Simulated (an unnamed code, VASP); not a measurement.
# AlN in two plane-wave programs, part 2 of 2

One calculation is typed for both programs; each brings its own data sets. How far apart do they land? The structure shown is the end of the unnamed-code relaxation below.

VASP 6.6.1 and the unnamed code.

So far. Step 3 (VASP: single point, r2SCAN, pair 1): The run ends at a pressure of 14.39 GPa, with forces up to 0.0024 eV/Å.

## 5. The unnamed code: relaxation, r2SCAN

Level of this step: the unnamed code beside VASP: Kohn-Sham DFT, plane waves, r2SCAN (unnamed code).

This run makes the geometry at which the two programs are then compared. The cell compared in this pair holds 39.94 Å³, against 39.11 Å³ for the pair before.

The structure compared here is the end of the unnamed-code relaxation.

File input.yaml:

```yaml
crystal:
  lattice:
    - [3.0646117122, 0.0, 0.0]
    - [-1.5323058561, 2.6540315955, 0.0]
    - [0.0, 0.0, 4.9104112212]
  atoms:
    - { symbol: Al, position: [0.3333333333, 0.6666666667, -0.0008294991] }
    - { symbol: Al, position: [0.6666666667, 0.3333333333, 0.4991705009] }
    - { symbol: "N", position: [0.3333333333, 0.6666666667, 0.3808294991] }
    - { symbol: "N", position: [0.6666666667, 0.3333333333, 0.8808294991] }
kpoints:
  mp_grid: { grid: [6, 6, 4] }
hamiltonian:
  xc: r2scan
  pseudopotentials: { kind: paw, paw: { folder: soft_1 } }
scf:
  occupations: { method: gaussian, width: 0.02 }
output:
  forces: true
  stress: true
  eigenvalues: true
basis:
  ecutwfc: 600.0
relax:
  adjacent_minimum: "off"
  f_tol: 0.001
  max_steps: 60
  cell: { stress_tol: 0.02, fix: [volume] }
```

Command:

```bash
$ dft run input.yaml --threads 4 --pin off --max-ram 9216MiB --backend cpu --events-out ev --progress --plain --runs-dir out
```

Numbers of over 12 decimals in the logs are rounded to 6 here.

The program printed:

```text
[...]
Crystal: 4 atoms, lattice volume = 39.939 Å³
Basis set: ecut = 600 eV, 1327 PW (Γ), exchange–correlation on 100×100×160 points (64 copies of the dense FFT grid, shifted against one another)
Bands: 12, of which v1, the nominal top of the filled ones, is band 8 counted from 1 (7 counted from 0)
Symmetry: 12 space group operations
[...]
--- Relaxed structure (4 steps of the walk, 4 accepted, 1 SCFs on fresh bases) ---
[...]
cell:  # Å, volume = 39.9392 Å³
    - [3.067595, 0.0, 0]
    - [-1.533798, 2.656616, 0]
    - [0, 0.0, 4.900863]
  atoms:
    - { symbol: Al, position: [0.333333, 0.666667, -0.0012501] }
    - { symbol: Al, position: [0.666667, 0.333333, 0.498750] }
    - { symbol: N, position: [0.333333, 0.666667, 0.381250] }
    - { symbol: N, position: [0.666667, 0.333333, 0.881250] }
[key lines of the parts left out:]
SCF converged after 4 iterations
Free energy (F): -1856.928352 eV
Fermi energy:    10.004373 eV
P = ⅓ Tr σ = 9.2623 GPa (92.623 kbar)
```

The job ended after 33 s (4 threads of Intel Xeon at 2.50GHz (Skylake/Cascade Lake), shared host; peak memory 0.46 GiB).

## 6. VASP: single point, r2SCAN, pair 2

The same cell, functional, mesh and smearing now go to VASP, with its own data sets.

File INCAR:

```
SYSTEM = AlN
PREC = Accurate
ENCUT = 660
EDIFF = 1E-06
NELM = 120
ISMEAR = 0
SIGMA = 0.02
LREAL = .FALSE.
ALGO = Normal
METAGGA = R2SCAN
LASPH = .TRUE.
NBANDS = 14
LORBIT = 11
LWAVE = .FALSE.
LCHARG = .FALSE.
ISIF = 2
GGA_COMPAT = .FALSE.
EFERMI = MIDGAP
LMIXTAU = .TRUE.
KPAR = 2
```

File POSCAR:

```
AlN
1.0
    3.0675954695      0.0000000000      0.0000000000
   -1.5337977347      2.6566156051      0.0000000000
    0.0000000000      0.0000000000      4.9008634500
Al N
2 2
Direct
    0.3333333334      0.6666666668      0.9987499030
    0.6666666668      0.3333333334      0.4987499030
    0.3333333334      0.6666666668      0.3812500970
    0.6666666668      0.3333333334      0.8812500970
```

File KPOINTS:

```
Automatic mesh
0
Gamma
6 6 4
0 0 0
```

The projector-augmented-wave data sets are Al and N (PBE family, release 64).

Command:

```bash
$ mpirun -np 2 vasp_std
```

The program printed:

```text
[banner, memory and clock lines left out]
running    2 mpi-ranks, on    1 nodes
[...]
[... a notice as in an earlier step ...]

 LDA part: xc-table for (None), standard interpolation
 POSCAR, INCAR and KPOINTS ok, starting setup
[...]
entering main loop
       N       E                     dE             d eps       ncg     rms          rms(c)
DAV:   1     0.485988180802E+02    0.48599E+02   -0.87858E+03   588   0.128E+03
DAV:   2    -0.422232092949E+02   -0.90822E+02   -0.80812E+02   784   0.258E+02
DAV:   3    -0.471227491257E+02   -0.48995E+01   -0.48769E+01   774   0.677E+01
DAV:   4    -0.471624803005E+02   -0.39731E-01   -0.39725E-01   702   0.663E+00
[...]
DAV:  20    -0.384080649608E+02   -0.26622E-05   -0.13364E-06   474   0.139E-02    0.153E-03
DAV:  21    -0.384080627877E+02    0.21731E-05   -0.25578E-07   360   0.519E-03    0.806E-04
DAV:  22    -0.384080637617E+02   -0.97394E-06   -0.10286E-07   354   0.376E-03
   1 F= -.38408064E+02 E0= -.38408064E+02  d E =0.000000E+00
```

Hardware: 2 MPI ranks of Intel Xeon Platinum 8375C at 2.90GHz (Ice Lake), shared host.

OUTCAR, selected parts (step 6):

```text
  Total        2.2443615      2.2443615      2.2422223      0.0000000      0.0000000      0.0000000
  in kB       90.0334669     90.0334669     89.9476555      0.0000000      0.0000000      0.0000000
  external PRESSURE =      90.0048631 kB  Pullay stress =       0.0000000 kB

 POSITION                                       TOTAL-FORCE (eV/Angst)
 -----------------------------------------------------------------------------------
      0.00000      1.77108      4.89474         0.000000     -0.000000      0.002730
      1.53380      0.88554      2.44431        -0.000000      0.000000      0.002730
      0.00000      1.77108      1.86845         0.000000     -0.000000     -0.002730
      1.53380      0.88554      4.31889        -0.000000      0.000000     -0.002730
 -----------------------------------------------------------------------------------
    total drift:                               -0.000000     -0.000000      0.009537

  FREE ENERGIE OF THE ION-ELECTRON SYSTEM (eV)
  ---------------------------------------------------
  free  energy   TOTEN  =       -38.4080637617 eV

  energy  without entropy=      -38.4080637617  energy(sigma->0) =      -38.40806376

[... 1 part as in an earlier step ...]

[... 2 further parts left out ...]
[key lines of the parts left out:]
E-fermi :   8.9849
```

The run ends at a pressure of 9.00 GPa, with forces up to 0.0027 eV/Å.

## 7. Side by side

Both answers:

```tsv
quantity	unnamed code	VASP	difference
pressure (GPa)	9.26	9.00	+0.26
gap on the k mesh (eV)	5.232	5.283	-0.051
```

The largest component of a force difference here is 3 meV/Å. A gap on the mesh is an upper bound, since the band edges may lie between its points.

## 8. The unnamed code: relaxation, r2SCAN

This run makes the geometry at which the two programs are then compared. The cell compared in this pair holds 40.77 Å³, against 39.94 Å³ for the pair before.

The structure compared here is the end of the unnamed-code relaxation.

input.yaml: that of step 5 with these lines changed.

```diff
@@ -2,5 +2,5 @@
   lattice:
-    - [3.0646117122, 0.0, 0.0]
-    - [-1.5323058561, 2.6540315955, 0.0]
-    - [0.0, 0.0, 4.9104112212]
+    - [3.0857476333, 0.0, 0.0]
+    - [-1.5428738167, 2.6723358401, 0.0]
+    - [0.0, 0.0, 4.9442771963]
   atoms:
```

Command:

```bash
$ dft run input.yaml --threads 4 --pin off --max-ram 9216MiB --backend cpu --events-out ev --progress --plain --runs-dir out
```

The program printed:

```text
[...]
Crystal: 4 atoms, lattice volume = 40.771 Å³
Basis set: ecut = 600 eV, 1387 PW (Γ), exchange–correlation on 100×100×160 points (64 copies of the dense FFT grid, shifted against one another)
Bands: 12, of which v1, the nominal top of the filled ones, is band 8 counted from 1 (7 counted from 0)
Symmetry: 12 space group operations
[...]
--- Relaxed structure (4 steps of the walk, 4 accepted, 1 SCFs on fresh bases) ---
[...]
cell:  # Å, volume = 40.7713 Å³
    - [3.087144, 2.888055069336566e-11, 0]
    - [-1.543572, 2.673545, 0]
    - [0, 0, 4.939806]
  atoms:
    - { symbol: Al, position: [0.333333, 0.666667, -0.00102342] }
    - { symbol: Al, position: [0.666667, 0.333333, 0.498977] }
    - { symbol: N, position: [0.333333, 0.666667, 0.381023] }
    - { symbol: N, position: [0.666667, 0.333333, 0.881023] }
[key lines of the parts left out:]
SCF converged after 4 iterations
Free energy (F): -1856.963647 eV
Fermi energy:    9.676713 eV
P = ⅓ Tr σ = 4.4078 GPa (44.078 kbar)
```

The job ended after 37 s (4 threads of Intel Xeon at 2.50GHz (Skylake/Cascade Lake), shared host; peak memory 0.46 GiB).

## 9. VASP: single point, r2SCAN, pair 3

The same cell, functional, mesh and smearing now go to VASP, with its own data sets.

INCAR is that of step 6.

File POSCAR:

```
AlN
1.0
    3.0871438826      0.0000000000      0.0000000000
   -1.5435719413      2.6735450274      0.0000000000
    0.0000000000      0.0000000000      4.9398058256
Al N
2 2
Direct
    0.3333333334      0.6666666668      0.9989765828
    0.6666666668      0.3333333334      0.4989765828
    0.3333333334      0.6666666668      0.3810234172
    0.6666666668      0.3333333334      0.8810234172
```

KPOINTS is that of step 6.

Command:

```bash
$ mpirun -np 2 vasp_std
```

The program printed:

```text
[... set-up lines as in an earlier step ...]
 entering main loop
       N       E                     dE             d eps       ncg     rms          rms(c)
DAV:   1     0.522484546948E+02    0.52248E+02   -0.90383E+03   588   0.130E+03
DAV:   2    -0.418478483718E+02   -0.94096E+02   -0.85181E+02   832   0.258E+02
DAV:   3    -0.471054282005E+02   -0.52576E+01   -0.52214E+01   798   0.640E+01
DAV:   4    -0.471493136305E+02   -0.43885E-01   -0.43879E-01   666   0.674E+00
[...]
DAV:  21    -0.384427894488E+02    0.25105E-05   -0.23721E-07   348   0.523E-03    0.151E-03
DAV:  22    -0.384427912081E+02   -0.17593E-05   -0.12190E-07   324   0.407E-03    0.472E-04
DAV:  23    -0.384427910233E+02    0.18478E-06   -0.11505E-08   330   0.166E-03
   1 F= -.38442791E+02 E0= -.38442791E+02  d E =0.000000E+00
```

From OUTCAR (step 9):

```text
  Total        1.0492280      1.0492280      1.0468497      0.0000000      0.0000000     -0.0000000
  in kB       41.2312207     41.2312207     41.1377626      0.0000000      0.0000000     -0.0000000
  external PRESSURE =      41.2000680 kB  Pullay stress =       0.0000000 kB

 POSITION                                       TOTAL-FORCE (eV/Angst)
 -----------------------------------------------------------------------------------
      0.00000      1.78236      4.93475         0.000000      0.000000      0.002617
      1.54357      0.89118      2.46485         0.000000     -0.000000      0.002617
      0.00000      1.78236      1.88218        -0.000000     -0.000000     -0.002617
      1.54357      0.89118      4.35208         0.000000     -0.000000     -0.002617
 -----------------------------------------------------------------------------------
    total drift:                               -0.000000     -0.000000      0.011073

  FREE ENERGIE OF THE ION-ELECTRON SYSTEM (eV)
  ---------------------------------------------------
  free  energy   TOTEN  =       -38.4427910233 eV

  energy  without entropy=      -38.4427910233  energy(sigma->0) =      -38.44279102

[... 1 part as in an earlier step ...]

[... 2 further parts left out ...]
[key lines of the parts left out:]
E-fermi :   8.6780
```

The run ends at a pressure of 4.12 GPa, with forces up to 0.0026 eV/Å.

## 10. Side by side

Both answers:

```tsv
quantity	unnamed code	VASP	difference
pressure (GPa)	4.41	4.12	+0.29
gap on the k mesh (eV)	5.050	5.099	-0.049
```

The largest component of a force difference here is 3 meV/Å. A gap on the mesh is an upper bound, since the band edges may lie between its points.

## 11. Outcome

| Item | Value |
| --- | --- |
| difference in gap on the k mesh (single point, r2SCAN, pair 1) | -0.053 eV |
| difference in gap on the k mesh (single point, r2SCAN, pair 2) | -0.051 eV |
| difference in gap on the k mesh (single point, r2SCAN, pair 3) | -0.049 eV |

In words: The difference in gap on the k mesh is -0.053 eV (single point, r2SCAN, pair 1), within the 0.08 eV picked in this series as the mark of a large difference. 8 further pairs of this series are not shown here. How closely two codes agree says nothing of how well the functional describes the real material.

[Lines on the potential files, build, host, timing and source positions are cut from VASP's logs without a mark.]

[Logs are printed without paths, hosts, clocks, repeated set-up lines and the standing remarks that a program may print on its own settings, such as how far it seeks lower states.]

[Hosts, paths, dates, database ids (printed as entryN), source tags and the programs' standing remarks are cut or masked in the printed files.]

[VASP runs that did not converge can be left out without a line of their own.]
